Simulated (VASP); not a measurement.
# YTe (Fm-3m) in VASP: notebook, part 3 of 3

VASP 6.6.1.

## Step 4: Electric field gradients, r2SCAN

Input file POSCAR:

```
YTe
1.0
    0.0000000000      3.0803375100      3.0803375100
    3.0803375100      0.0000000000      3.0803375100
    3.0803375100      3.0803375100      0.0000000000
Y Te
1 1
Direct
    0.0000000000      0.0000000000      0.0000000000
    0.5000000000      0.5000000000      0.5000000000
```

Input file INCAR.step1:

```
SYSTEM = YTe
PREC = Accurate
ENCUT = 520
ISMEAR = -1
SIGMA = 0.08
LREAL = .False.
LASPH = .True.
NELM = 60
NBANDS = 16
GGA = PE
ALGO = Normal
EDIFF = 1E-4
LWAVE = .True.
LCHARG = .False.
```

Input file INCAR.step2:

```
SYSTEM = YTe
PREC = Accurate
ENCUT = 520
EDIFF = 1E-8
ISMEAR = -1
SIGMA = 0.08
LREAL = .False.
LASPH = .True.
NELM = 60
ALGO = Normal
ISIF = 2
LWAVE = .False.
LCHARG = .False.
METAGGA = R2SCAN
LMIXTAU = .True.
LEFG = .True.
NBANDS = 16
ISTART = 1
```

Input file KPOINTS:

```
regular mesh
0
Gamma
  9 9 9
  0 0 0
```

Potentials or basis: VASP PAW PBE potentials, release 64 (Y_sv, Te).

The run is started by

```bash
> cat potpaw_PBE.64/Y_sv/POTCAR potpaw_PBE.64/Te/POTCAR > POTCAR
> cp INCAR.step1 INCAR
> mpirun -np 1 vasp_std > vasp.out
> cp INCAR.step2 INCAR
> mpirun -np 1 vasp_std > vasp.out
```

OUTCAR:

```text
SYSTEM = YTe
   PREC = Accurate
   ENCUT = 520
   EDIFF = 1E-8
   ISMEAR = -1
   LREAL = .False.
   LASPH = .True.
   NELM = 60
   ISIF = 2
   METAGGA = R2SCAN
   ISTART = 1

 ion  position               nearest neighbor table
   1  0.000  0.000  0.000-   2 3.08   2 3.08   2 3.08   2 3.08   2 3.08   2 3.08
   2  0.500  0.500  0.500-   1 3.08   1 3.08   1 3.08   1 3.08   1 3.08   1 3.08

  LATTYP: Found a face centered cubic cell.
 ALAT       =     6.1606750200

  Lattice vectors:

 A1 = (   0.0000000000,   3.0803375100,   3.0803375100)
 A2 = (   3.0803375100,   0.0000000000,   3.0803375100)
 A3 = (   3.0803375100,   3.0803375100,   0.0000000000)

Analysis of symmetry for initial positions (statically):
=====================================================================
 Subroutine PRICEL returns:
 Original cell was already a primitive cell.

 Routine SETGRP: Setting up the symmetry group for a
 face centered cubic supercell.

 Subroutine GETGRP returns: Found 48 space group operations
 (whereof 48 operations were pure point group operations)
 out of a pool of 48 trial point group operations.

The static configuration has the point symmetry O_h .

Analysis of symmetry for dynamics (positions and initial velocities):
=====================================================================
 Subroutine PRICEL returns:
 Original cell was already a primitive cell.

 Routine SETGRP: Setting up the symmetry group for a
 face centered cubic supercell.

 Subroutine GETGRP returns: Found 48 space group operations
 (whereof 48 operations were pure point group operations)
 out of a pool of 48 trial point group operations.

The dynamic configuration has the point symmetry O_h .

 Subroutine INISYM returns: Found 48 space group operations
 (whereof 48 operations are pure point group operations),
 and found     1 'primitive' translations

----------------------------------------------------------------------------------------

                                     Primitive cell

  volume of cell :      58.4554

  direct lattice vectors                    reciprocal lattice vectors
     0.000000000  3.080337510  3.080337510    -0.162319875  0.162319875  0.162319875
     3.080337510  0.000000000  3.080337510     0.162319875 -0.162319875  0.162319875
     3.080337510  3.080337510  0.000000000     0.162319875  0.162319875 -0.162319875

  length of vectors
     4.356255083  4.356255083  4.356255083     0.281146271  0.281146271  0.281146271

  position of ions in fractional coordinates (direct lattice)
     0.000000000  0.000000000  0.000000000
     0.500000000  0.500000000  0.500000000

  ion indices of the primitive-cell ions
   primitive index   ion index
                 1           1
                 2           2

----------------------------------------------------------------------------------------

 KPOINTS: regular mesh

Automatic generation of k-mesh.
 Grid dimensions read from file:
[... 72 lines left out ...]
   ISYM   =      2    0-nonsym 1-usesym 2-fastsym
   POTIM  = 0.5000    time-step for ionic-motion
   TEBEG  =    0.0;   TEEND  =   0.0 temperature during run
   PSTRESS=    0.0 pullay stress
   NELECT =      17.0000    total number of electrons
   NUPDOWN=      -1.0000    fix difference up-down
   EMIN   =  10.00;   EMAX   =-10.00  energy-range for DOS
   EFERMI =   0.00;   METHOD = LEGACY
   ISMEAR =    -1;   SIGMA  =   0.08  broadening in eV -4-tet -1-fermi 0-gaus
   EFERMI_NEDOS =   21; number of points for ismear=-14 and -15
   IALGO  =     38    algorithm
   IMIX   =      4    mixing-type and parameters
     AMIX     =   0.40;   BMIX     =  1.00
     AMIX_MAG =   1.60;   BMIX_MAG =  1.00
  volume/ion in A,a.u.               =      29.23       197.24
  Fermi-wavevector in a.u.,A,eV,Ry     =   1.084633  2.049659 16.006286  1.176429
  Thomas-Fermi vector in A             =   2.220728
   LORBIT       =      0    0 simple, 1 ext, 2 COOP (PROOUT), +10 PAW based schemes
   METAGGA = R2SCAN    functional components
   LHFCALC =     F    Hartree Fock is set to
   AEXX    =    0.0000 exact exchange contribution
   IVDW    =     0    specifies the selected vdW correction
   LEPSILON=     F    determine dielectric tensor
   LRPA    =     F    only Hartree local field effects (RPA)
 non-spin polarized calculation
  energy-cutoff  :      520.00
  volume of cell :       58.46
 maximum number of plane-waves:      1592
   NGX = 17   NGY = 17   NGZ = 17

 number of electron      17.0000000 magnetization

 Free energy of the ion-electron system (eV)
  ---------------------------------------------------
  ext. energy  EPLUGINS =         0.00000000
  ---------------------------------------------------
  free energy    TOTEN  =       -48.77157479 eV

  energy without entropy =      -48.75049179  energy(sigma->0) =      -48.76103329

 E-fermi :   6.9901     XC(G=0): -10.2347

 val. band max:        6.9192851096   @ k =   0.1111   0.0000   0.0000
 cond. band min:       6.9916355545   @ k =  -0.1111   0.1111   0.0000
 fundamental gap:      0.0723504449
 Fermi energy:         6.9901403722

 k-point     1 :       0.0000    0.0000    0.0000
  band No.  band energies     occupation
      1     -38.6640      2.00000
      2     -17.9929      2.00000
      3     -17.9929      2.00000
      4     -17.9929      2.00000
      5      -6.9117      2.00000
      6       4.3136      2.00000
[... 433 lines left out ...]
      3     -18.0298      2.00000
      4     -18.0298      2.00000
      5      -6.0898      2.00000
      6       1.3565      2.00000
[... 8 lines left out ...]
     15      15.1334      0.00000
     16      15.6963      0.00000

 [... further k-points ...]

------------------------ aborting loop because EDIFF is reached ----------------------------------------

  FORCE on cell =-STRESS in cart. coord.  units (eV):
  Direction    XX          YY          ZZ          XY          YZ          ZX
  --------------------------------------------------------------------------------------
  -------------------------------------------------------------------------------------
  Total        0.0599598      0.0599598      0.0599598      0.0000000      0.0000000      0.0000000
  in kB        1.6434093      1.6434093      1.6434093      0.0000000      0.0000000      0.0000000
  external PRESSURE =       1.6434093 kB  Pullay stress =       0.0000000 kB

 VOLUME and BASIS-vectors are now :
 -----------------------------------------------------------------------------
  energy-cutoff  :      520.00
  volume of cell :       58.46
      direct lattice vectors                 reciprocal lattice vectors
     0.000000000  3.080337510  3.080337510    -0.162319875  0.162319875  0.162319875
     3.080337510  0.000000000  3.080337510     0.162319875 -0.162319875  0.162319875
     3.080337510  3.080337510  0.000000000     0.162319875  0.162319875 -0.162319875

 POSITION                                       TOTAL-FORCE (eV/Angst)
 -----------------------------------------------------------------------------------
      0.00000      0.00000      0.00000         0.000000      0.000000     -0.000000
      3.08034      3.08034      3.08034         0.000000     -0.000000      0.000000
 -----------------------------------------------------------------------------------
    total drift:                                0.000000     -0.000000     -0.000000

  FREE ENERGIE OF THE ION-ELECTRON SYSTEM (eV)
  ---------------------------------------------------
  free  energy   TOTEN  =       -48.7715747862 eV

  energy  without entropy=      -48.7504917866  energy(sigma->0) =      -48.76103329

 Electric field gradients (V/A^2)
---------------------------------------------------------------------
 ion       V_xx      V_yy      V_zz      V_xy      V_xz      V_yz
---------------------------------------------------------------------
   1      -0.000     0.000    -0.000     0.000     0.000     0.000
   2      -0.000    -0.000     0.000     0.000     0.000     0.000
---------------------------------------------------------------------

 Electric field gradients after diagonalization (V/A^2)
 (convention: |V_zz| > |V_xx| > |V_yy|)
----------------------------------------------------------------------
 ion       V_xx      V_yy      V_zz     asymmetry (V_yy - V_xx)/ V_zz
----------------------------------------------------------------------
   1      -0.000    -0.000     0.000       0.000
   2      -0.000    -0.000     0.000       0.000
----------------------------------------------------------------------

           NMR quadrupolar parameters

 Cq : quadrupolar parameter    Cq=e*Q*V_zz/h
 eta: asymmetry parameters     (V_yy - V_xx)/ V_zz
 Q  : nuclear electric quadrupole moment in mb (millibarn)
----------------------------------------------------------------------
 ion       Cq(MHz)       eta       Q (mb)
----------------------------------------------------------------------
   1       0.000       0.000       1.000
   2       0.000       0.000       1.000
----------------------------------------------------------------------
```

It took 1.7 min on 1 thread of AMD EPYC 9R45 (Zen 5), shared host; peak memory 0.19 GiB.

What came out:

- Free energy: -48.7716 eV
- Pressure: 0.2 GPa
- Band gap on the k mesh: none (metal or under the smearing width)

Electric field gradients, principal values (V/Å²):
```tsv
atom	Vxx	Vyy	Vzz
1 Y	0.000	0.000	0.000
2 Te	0.000	0.000	0.000
```

Caveat: the PAW data sets were made with another functional, which shifts forces and pressure a little. The run has no spin-orbit coupling, so splittings on Te are missing.

## Step 5: Overview

| level | cell | k mesh | gap on the mesh (eV) | pressure (GPa) |
| --- | --- | --- | --- | --- |
| PBEsol | as given | 13 × 13 × 13 | none | -2.4 |
| r2SCAN | functional r2scan, volume scaled by 0.96, PAW files | 9 × 9 × 9 | none | 3.1 |
| r2SCAN | as given | 9 × 9 × 9 | none | 0.2 |

Alike in all rows: task electric field gradients; potentials or basis VASP PAW PBE potentials, release 64 (Y_sv, Te); no spin polarisation; cutoff (eV) 520; smearing fermi-dirac 0.08 eV.

Caveats: the PAW data sets were made with another functional, which shifts forces and pressure a little.

Absolute energies hang on the potentials; compare differences alone.
